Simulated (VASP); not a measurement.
# EuNiGe3 (I4mm) in VASP: single point with LDA+U

Aim: the single point of EuNiGe3 with LDA+U.

Program: VASP 6.6.1. These are calculated values, not measurements. Logs are shortened: lines on timing, memory, paths and dates and some standing lists are left out, and cuts for length are marked.

**1. The cell of the first run**

The structure is tetragonal, space group I4mm (No. 107). Conventional cell: a = 4.332 Å, b = 4.332 Å, c = 9.813 Å, α = 90.00°, β = 90.00°, γ = 90.00°. Eu (site symmetry 4mm) has 13 Ge at 3.17 to 4.11 Å and 5 Ni at 3.38 to 3.42 Å within 4.2 Å. Ni (site symmetry 4mm) has 5 Ge at 2.33 to 2.37 Å within 3.1 Å. Ge (site symmetry 2mm) has 2 Ni at 2.37 Å and 6 Ge at 2.70 to 3.06 Å within 3.1 Å. Within 3.1 Å of Ge (site symmetry 4mm) lie 1 Ni at 2.33 Å and 4 Ge at 2.70 Å.

**2. Single point, LDA+U, collinear spin, antiferromagnetic start**

INCAR

```
PREC = Accurate ; ENCUT = 520
EDIFF = 1E-7 ; ISMEAR = -1
SIGMA = 0.1 ; LREAL = F
LASPH = T ; NELM = 150
ALGO = Normal ; ISIF = 2
LWAVE = F ; LCHARG = F
ISPIN = 2 ; MAGMOM = 7.42 -7.42 -0.01 0.01 0 0 0 0 0 0
LORBIT = 11 ; LMAXMIX = 6
LDAU = T ; LDAUTYPE = 2
LDAUL = 3 -1 -1 ; LDAUU = 1.5 0 0
LDAUJ = 0 0 0 ; LDAUPRINT = 1
GGA = CA ; NBANDS = 84
KPAR = 4
```

KPOINTS

```
Automatic mesh
0
Gamma
  7 7 4
```

POSCAR

```
EuNiGe3
1.0
    0.0000000000     -4.3315231600      0.0000000000
   -4.3315231600      0.0000000000      0.0000000000
    0.0000000000      0.0000000000     -9.8129597400
Eu Ni Ge
2 2 6
Direct
    0.5000000000      0.5000000000      0.4983670100
    0.0000000000      0.0000000000      0.9983670100
    0.5000000000      0.5000000000      0.1540623200
    0.0000000000      0.0000000000      0.6540623200
    0.5000000000      0.0000000000      0.2526270900
    0.0000000000      0.5000000000      0.7526270900
    0.0000000000      0.5000000000      0.2526270900
    0.5000000000      0.0000000000      0.7526270900
    0.5000000000      0.5000000000      0.9168154900
    0.0000000000      0.0000000000      0.4168154900
```

Potentials or basis: VASP PAW PBE potentials, release 64 (Eu, Ni, Ge_d).

Run with:

```console
> cat potpaw_PBE.64/Eu/POTCAR potpaw_PBE.64/Ni/POTCAR potpaw_PBE.64/Ge_d/POTCAR > POTCAR
> mpirun -np 4 vasp_std > vasp.out
```

OUTCAR:

```text
PREC = Accurate
   ENCUT = 520
   EDIFF = 1E-7
   ISMEAR = -1
   LREAL = F
   LASPH = T
   NELM = 150
   ISIF = 2
   ISPIN = 2
   LORBIT = 11
   GGA = CA

 ion  position               nearest neighbor table
   1  0.500  0.500  0.498-  10 3.17  10 3.17  10 3.17  10 3.17
   2  0.000  0.000  0.998-   9 3.17   9 3.17   9 3.17   9 3.17
   3  0.500  0.500  0.154-   9 2.33   7 2.37   5 2.37   5 2.37   7 2.37
   4  0.000  0.000  0.654-  10 2.33   8 2.37   6 2.37   6 2.37   8 2.37
   5  0.500  0.000  0.253-   3 2.37   3 2.37  10 2.70  10 2.70
   6  0.000  0.500  0.753-   4 2.37   4 2.37   9 2.70   9 2.70
   7  0.000  0.500  0.253-   3 2.37   3 2.37  10 2.70  10 2.70
   8  0.500  0.000  0.753-   4 2.37   4 2.37   9 2.70   9 2.70
   9  0.500  0.500  0.917-   3 2.33   6 2.70   8 2.70   8 2.70   6 2.70   2 3.17   2 3.17   2 3.17
                             2 3.17
  10  0.000  0.000  0.417-   4 2.33   5 2.70   7 2.70   7 2.70   5 2.70   1 3.17   1 3.17   1 3.17
                             1 3.17

  LATTYP: Found a simple tetragonal cell.
 ALAT       =     4.3315231600
 C/A-ratio  =     2.2654755331

  Lattice vectors:

 A1 = (   0.0000000000,  -4.3315231600,   0.0000000000)
 A2 = (  -4.3315231600,   0.0000000000,   0.0000000000)
 A3 = (   0.0000000000,   0.0000000000,  -9.8129597400)

Analysis of symmetry for initial positions (statically):
=====================================================================
 Subroutine PRICEL returns following result:

  LATTYP: Found a body centered tetragonal cell.
 ALAT       =     4.3315231600
 C/A-ratio  =     2.2654755331
[... 12 lines left out ...]
 Subroutine GETGRP returns: Found  8 space group operations
 (whereof  8 operations were pure point group operations)
 out of a pool of 16 trial point group operations.

The static configuration has the point symmetry C_4v.

Analysis of symmetry for dynamics (positions and initial velocities):
=====================================================================
 Subroutine PRICEL returns following result:

  LATTYP: Found a body centered tetragonal cell.
 ALAT       =     4.3315231600
 C/A-ratio  =     2.2654755331
[... 12 lines left out ...]
 Subroutine GETGRP returns: Found  8 space group operations
 (whereof  8 operations were pure point group operations)
 out of a pool of 16 trial point group operations.

The dynamic configuration has the point symmetry C_4v.

Analysis of structural, dynamic, and magnetic symmetry:
=====================================================================
 Subroutine PRICEL returns following result:

  LATTYP: Found a body centered tetragonal cell.
 ALAT       =     4.3315231600
 C/A-ratio  =     2.2654755331
[... 12 lines left out ...]
 Subroutine GETGRP returns: Found  8 space group operations
 (whereof  8 operations were pure point group operations)
 out of a pool of 16 trial point group operations.

The overall configuration has the point symmetry C_4v.

 Subroutine INISYM returns: Found  8 space group operations
 (whereof  8 operations are pure point group operations),
 and found     2 'primitive' translations

----------------------------------------------------------------------------------------

                                     Primitive cell

  volume of cell :      92.0558

  direct lattice vectors                    reciprocal lattice vectors
     2.165761580 -2.165761580  4.906479870     0.000000000 -0.230865671  0.101906053
    -2.165761580  2.165761580  4.906479870    -0.230865671  0.000000000  0.101906053
    -2.165761580 -2.165761580 -4.906479870    -0.230865671 -0.230865671  0.000000000

  length of vectors
     5.783994395  5.783994395  5.783994395     0.252356497  0.252356497  0.326493363

  position of ions in fractional coordinates (direct lattice)
[... 168 lines left out ...]

atom =   2  type =  1  l = 3

 onsite density matrix

spin component  1

  0.0024 -0.0000 -0.0007 -0.0000 -0.0000  0.0000  0.0000
 -0.0000  0.0027  0.0000 -0.0000 -0.0000 -0.0000  0.0000
 -0.0007  0.0000  0.0019 -0.0000  0.0000 -0.0000  0.0000
 -0.0000 -0.0000 -0.0000  0.0030  0.0000  0.0000  0.0000
 -0.0000 -0.0000  0.0000  0.0000  0.0019  0.0000  0.0007
  0.0000 -0.0000 -0.0000  0.0000  0.0000  0.0035  0.0000
  0.0000  0.0000  0.0000  0.0000  0.0007  0.0000  0.0024

spin component  2

  0.9418  0.0000  0.0144 -0.0000  0.0000 -0.0000  0.0000
  0.0000  0.9339 -0.0000 -0.0000  0.0000  0.0000 -0.0000
  0.0144 -0.0000  0.9506  0.0000  0.0000  0.0000  0.0000
 -0.0000 -0.0000  0.0000  0.9472  0.0000 -0.0000  0.0000
  0.0000  0.0000  0.0000  0.0000  0.9506  0.0000 -0.0144
 -0.0000  0.0000  0.0000 -0.0000  0.0000  0.9437 -0.0000
  0.0000 -0.0000  0.0000  0.0000 -0.0144 -0.0000  0.9418

 occupancies and eigenvectors

  o =  0.0014  v = -0.5833  0.0000 -0.8122 -0.0000 -0.0100 -0.0000  0.0072  0.0000  0.0000  0.0000  0.0000  0.0000  0.0000  0.0000      0.0000  0.0000  0.0000  0.0000  0.0000  0.0000  0.0000  0.0000  0.0000  0.0000  0.0000  0.0000  0.0000  0.0000
  o =  0.0014  v = -0.0072  0.0000 -0.0100 -0.0000  0.8122 -0.0000 -0.5833  0.0000  0.0000  0.0000  0.0000  0.0000  0.0000  0.0000      0.0000  0.0000  0.0000  0.0000  0.0000  0.0000  0.0000  0.0000  0.0000  0.0000  0.0000  0.0000  0.0000  0.0000
  o =  0.0027  v = -0.0000 -1.0000  0.0000 -0.0000 -0.0000 -0.0000 -0.0000  0.0000  0.0000  0.0000  0.0000  0.0000  0.0000  0.0000      0.0000  0.0000  0.0000  0.0000  0.0000  0.0000  0.0000  0.0000  0.0000  0.0000  0.0000  0.0000  0.0000  0.0000
  o =  0.0029  v =  0.0504  0.0000 -0.0362 -0.0000 -0.5822  0.0000 -0.8107  0.0000  0.0000  0.0000  0.0000  0.0000  0.0000  0.0000      0.0000  0.0000  0.0000  0.0000  0.0000  0.0000  0.0000  0.0000  0.0000  0.0000  0.0000  0.0000  0.0000  0.0000
  o =  0.0029  v =  0.8107 -0.0000 -0.5822  0.0000  0.0362 -0.0000  0.0504  0.0000  0.0000  0.0000  0.0000  0.0000  0.0000  0.0000      0.0000  0.0000  0.0000  0.0000  0.0000  0.0000  0.0000  0.0000  0.0000  0.0000  0.0000  0.0000  0.0000  0.0000
  o =  0.0030  v = -0.0000 -0.0000  0.0000  1.0000 -0.0000 -0.0000 -0.0000  0.0000  0.0000  0.0000  0.0000  0.0000  0.0000  0.0000      0.0000  0.0000  0.0000  0.0000  0.0000  0.0000  0.0000  0.0000  0.0000  0.0000  0.0000  0.0000  0.0000  0.0000
  o =  0.0035  v =  0.0000 -0.0000 -0.0000  0.0000  0.0000  1.0000  0.0000  0.0000  0.0000  0.0000  0.0000  0.0000  0.0000  0.0000      0.0000  0.0000  0.0000  0.0000  0.0000  0.0000  0.0000  0.0000  0.0000  0.0000  0.0000  0.0000  0.0000  0.0000
  o =  0.9312  v =  0.0000  0.0000  0.0000  0.0000  0.0000  0.0000  0.0000  0.0000  0.0000 -0.0000  0.0000  0.5952  0.0000  0.8036      0.0000  0.0000  0.0000  0.0000  0.0000  0.0000  0.0000  0.0000  0.0000  0.0000  0.0000  0.0000  0.0000  0.0000
  o =  0.9312  v =  0.0000  0.0000  0.0000  0.0000  0.0000  0.0000  0.0000 -0.8036  0.0000  0.5952 -0.0000  0.0000 -0.0000  0.0000      0.0000  0.0000  0.0000  0.0000  0.0000  0.0000  0.0000  0.0000  0.0000  0.0000  0.0000  0.0000  0.0000  0.0000
  o =  0.9339  v =  0.0000  0.0000  0.0000  0.0000  0.0000  0.0000  0.0000  0.0000  1.0000  0.0000 -0.0000  0.0000  0.0000 -0.0000      0.0000  0.0000  0.0000  0.0000  0.0000  0.0000  0.0000  0.0000  0.0000  0.0000  0.0000  0.0000  0.0000  0.0000
  o =  0.9437  v =  0.0000  0.0000  0.0000  0.0000  0.0000  0.0000  0.0000  0.0000  0.0000 -0.0000 -0.0000  0.0000 -1.0000  0.0000      0.0000  0.0000  0.0000  0.0000  0.0000  0.0000  0.0000  0.0000  0.0000  0.0000  0.0000  0.0000  0.0000  0.0000
  o =  0.9472  v =  0.0000  0.0000  0.0000  0.0000  0.0000  0.0000  0.0000  0.0000  0.0000  0.0000  1.0000 -0.0000 -0.0000 -0.0000      0.0000  0.0000  0.0000  0.0000  0.0000  0.0000  0.0000  0.0000  0.0000  0.0000  0.0000  0.0000  0.0000  0.0000
  o =  0.9612  v =  0.0000  0.0000  0.0000  0.0000  0.0000  0.0000  0.0000 -0.5952  0.0000 -0.8036  0.0000 -0.0000  0.0000 -0.0000      0.0000  0.0000  0.0000  0.0000  0.0000  0.0000  0.0000  0.0000  0.0000  0.0000  0.0000  0.0000  0.0000  0.0000
  o =  0.9612  v =  0.0000  0.0000  0.0000  0.0000  0.0000  0.0000  0.0000  0.0000 -0.0000  0.0000  0.0000  0.8036 -0.0000 -0.5952      0.0000  0.0000  0.0000  0.0000  0.0000  0.0000  0.0000  0.0000  0.0000  0.0000  0.0000  0.0000  0.0000  0.0000

 number of electron     137.9999897 magnetization       0.0000000

 Free energy of the ion-electron system (eV)
  ---------------------------------------------------
  ext. energy  EPLUGINS =         0.00000000
  ---------------------------------------------------
  free energy    TOTEN  =       -73.04019834 eV

  energy without entropy =      -72.86846748  energy(sigma->0) =      -72.95433291

 E-fermi :   6.1500     XC(G=0): -11.7464

 val. band max:        6.1442349303   @ k =   0.1429   0.0000   0.0000
 cond. band min:       6.1538615013   @ k =   0.4286   0.0000   0.5000
 fundamental gap:      0.0096265709
 Fermi energy:         6.1499918427

 spin component 1

 k-point     1 :       0.0000    0.0000    0.0000
  band No.  band energies     occupation
      1     -34.5845      1.00000
      2     -31.8158      1.00000
      3     -18.3693      1.00000
      4     -18.3679      1.00000
      5     -18.3624      1.00000
      6     -18.3614      1.00000
[... 4025 lines left out ...]
     80      10.4940      0.00000
     81      10.6057      0.00000

 [... further k-points ...]

 [bands above 81 left out]

------------------------ aborting loop because EDIFF is reached ----------------------------------------

  FORCE on cell =-STRESS in cart. coord.  units (eV):
  Direction    XX          YY          ZZ          XY          YZ          ZX
  --------------------------------------------------------------------------------------
  -------------------------------------------------------------------------------------
  Total       -5.4190311     -5.4190311     -5.7859361      0.0000000      0.0000000      0.0000000
  in kB      -47.1575170    -47.1575170    -50.3503991      0.0000000      0.0000000      0.0000000
  external PRESSURE =     -48.2218110 kB  Pullay stress =       0.0000000 kB

 VOLUME and BASIS-vectors are now :
 -----------------------------------------------------------------------------
  energy-cutoff  :      520.00
  volume of cell :      184.11
      direct lattice vectors                 reciprocal lattice vectors
     0.000000000 -4.331523160  0.000000000     0.000000000 -0.230865671  0.000000000
    -4.331523160  0.000000000  0.000000000    -0.230865671  0.000000000  0.000000000
     0.000000000  0.000000000 -9.812959740     0.000000000  0.000000000 -0.101906053

 POSITION                                       TOTAL-FORCE (eV/Angst)
 -----------------------------------------------------------------------------------
     -2.16576     -2.16576     -4.89046         0.000000     -0.000000      0.054043
      0.00000      0.00000     -9.79694         0.000000      0.000000      0.054043
     -2.16576     -2.16576     -1.51181        -0.000000      0.000000     -0.044080
      0.00000      0.00000     -6.41829        -0.000000      0.000000     -0.044080
      0.00000     -2.16576     -2.47902         0.000000      0.000000      0.099578
     -2.16576      0.00000     -7.38550        -0.000000      0.000000      0.099578
     -2.16576      0.00000     -2.47902        -0.000000      0.000000      0.099578
      0.00000     -2.16576     -7.38550        -0.000000      0.000000      0.099578
     -2.16576     -2.16576     -8.99667        -0.000000      0.000000     -0.209118
      0.00000      0.00000     -4.09019         0.000000      0.000000     -0.209118
 -----------------------------------------------------------------------------------
    total drift:                                0.000000     -0.000000      0.001146

  FREE ENERGIE OF THE ION-ELECTRON SYSTEM (eV)
  ---------------------------------------------------
  free  energy   TOTEN  =       -73.0401983427 eV

  energy  without entropy=      -72.8684674774  energy(sigma->0) =      -72.95433291

 total charge

# of ion       s       p       d       f       tot
--------------------------------------------------
    1        2.023   5.683   0.403   6.619  14.728
    2        2.023   5.683   0.403   6.619  14.728
    3        0.481   0.547   8.451   0.000   9.479
    4        0.481   0.547   8.451   0.000   9.479
    5        1.174   1.135  10.045   0.000  12.354
    6        1.174   1.135  10.045   0.000  12.354
    7        1.174   1.135  10.045   0.000  12.354
    8        1.174   1.135  10.045   0.000  12.354
    9        1.163   1.183  10.037   0.000  12.383
   10        1.163   1.183  10.037   0.000  12.383
--------------------------------------------------
tot         12.027  19.366  77.964  13.239 122.595

 magnetization (x)

# of ion       s       p       d       f       tot
--------------------------------------------------
    1       -0.008  -0.086   0.071   6.585   6.562
    2        0.008   0.086  -0.071  -6.585  -6.562
    3        0.001  -0.001  -0.005   0.000  -0.006
    4       -0.001   0.001   0.005   0.000   0.006
    5        0.001  -0.006  -0.000   0.000  -0.006
    6       -0.001   0.006   0.000   0.000   0.006
    7        0.001  -0.006  -0.000   0.000  -0.006
    8       -0.001   0.006   0.000   0.000   0.006
    9        0.005  -0.003  -0.002   0.000  -0.000
   10       -0.005   0.003   0.002   0.000   0.000
--------------------------------------------------
tot          0.000   0.000   0.000   0.000   0.000
```

Wall time 21 min (4 MPI ranks of Intel Xeon Platinum 8175M at 2.50GHz (Skylake/Cascade Lake), shared host); peak memory 0.76 GiB.

Results:

```
Free energy                                           : -73.0402 eV
Pressure                                              : -4.8 GPa
Largest force                                         : 0.209 eV/Å
Band gap on the k mesh                                : zero (filled and empty bands overlap)
Net moment                                            : 0.00 μB per cell
Site moments                                          : Eu +6.56, -6.56; Ni -0.01, +0.01; Ge -0.01, +0.01, -0.00, +0.00 μB
Valence electrons inside the program's atomic spheres : Eu 14.73; Ni 9.48; Ge 12.35, 12.38
```

Forces on the atoms (eV/Å):
```
Eu   0.000  0.000  0.054
Eu   0.000  0.000  0.054
Ni   0.000  0.000 -0.044
Ni   0.000  0.000 -0.044
Ge   0.000  0.000  0.100
Ge   0.000  0.000  0.100
Ge   0.000  0.000  0.100
Ge   0.000  0.000  0.100
Ge   0.000  0.000 -0.209
Ge   0.000  0.000 -0.209
```

Stress tensor (GPa, compression positive):
```
-4.72  0.00  0.00
 0.00 -4.72  0.00
 0.00  0.00 -5.04
```

Levels at points of the mesh, in eV from the Fermi level:
Spin up:
| k point | band 67 | band 68 | band 69 | band 70 | band 71 | band 72 |
| --- | --- | --- | --- | --- | --- | --- |
| (0.00, 0.00, 0.00) | -0.42 | 0.14 | 0.41 | 0.41 | 1.19 | 1.27 |
| (0.00, 0.00, 0.50) | -0.48 | 0.44 | 0.75 | 0.78 | 0.79 | 0.85 |
Spin down:
```tsv
k point	band 65	band 66	band 67	band 68	band 69	band 70	band 71	band 72	band 73	band 74
(0.00, 0.00, 0.00)	-0.53	-0.53	-0.42	0.14	0.41	0.41	1.19	1.27	1.46	1.46
(0.00, 0.00, 0.50)	-0.53	-0.53	-0.48	0.44	0.75	0.78	0.79	0.85	0.85	1.08
```

Eigenvalues of the final occupation matrices:
```
    site  spin  trace                         eigenvalues
site 1 f     1   6.61  0.93 0.93 0.93 0.94 0.95 0.96 0.96
site 1 f     2   0.02  0.00 0.00 0.00 0.00 0.00 0.00 0.00
site 2 f     1   0.02  0.00 0.00 0.00 0.00 0.00 0.00 0.00
site 2 f     2   6.61  0.93 0.93 0.93 0.94 0.95 0.96 0.96
```

Caveat: the PAW data sets were made with another functional, which shifts forces and pressure a little; spin-orbit coupling is left out, which moves the levels of the heavy elements. The state reached can hang on the start; a lower one may exist.
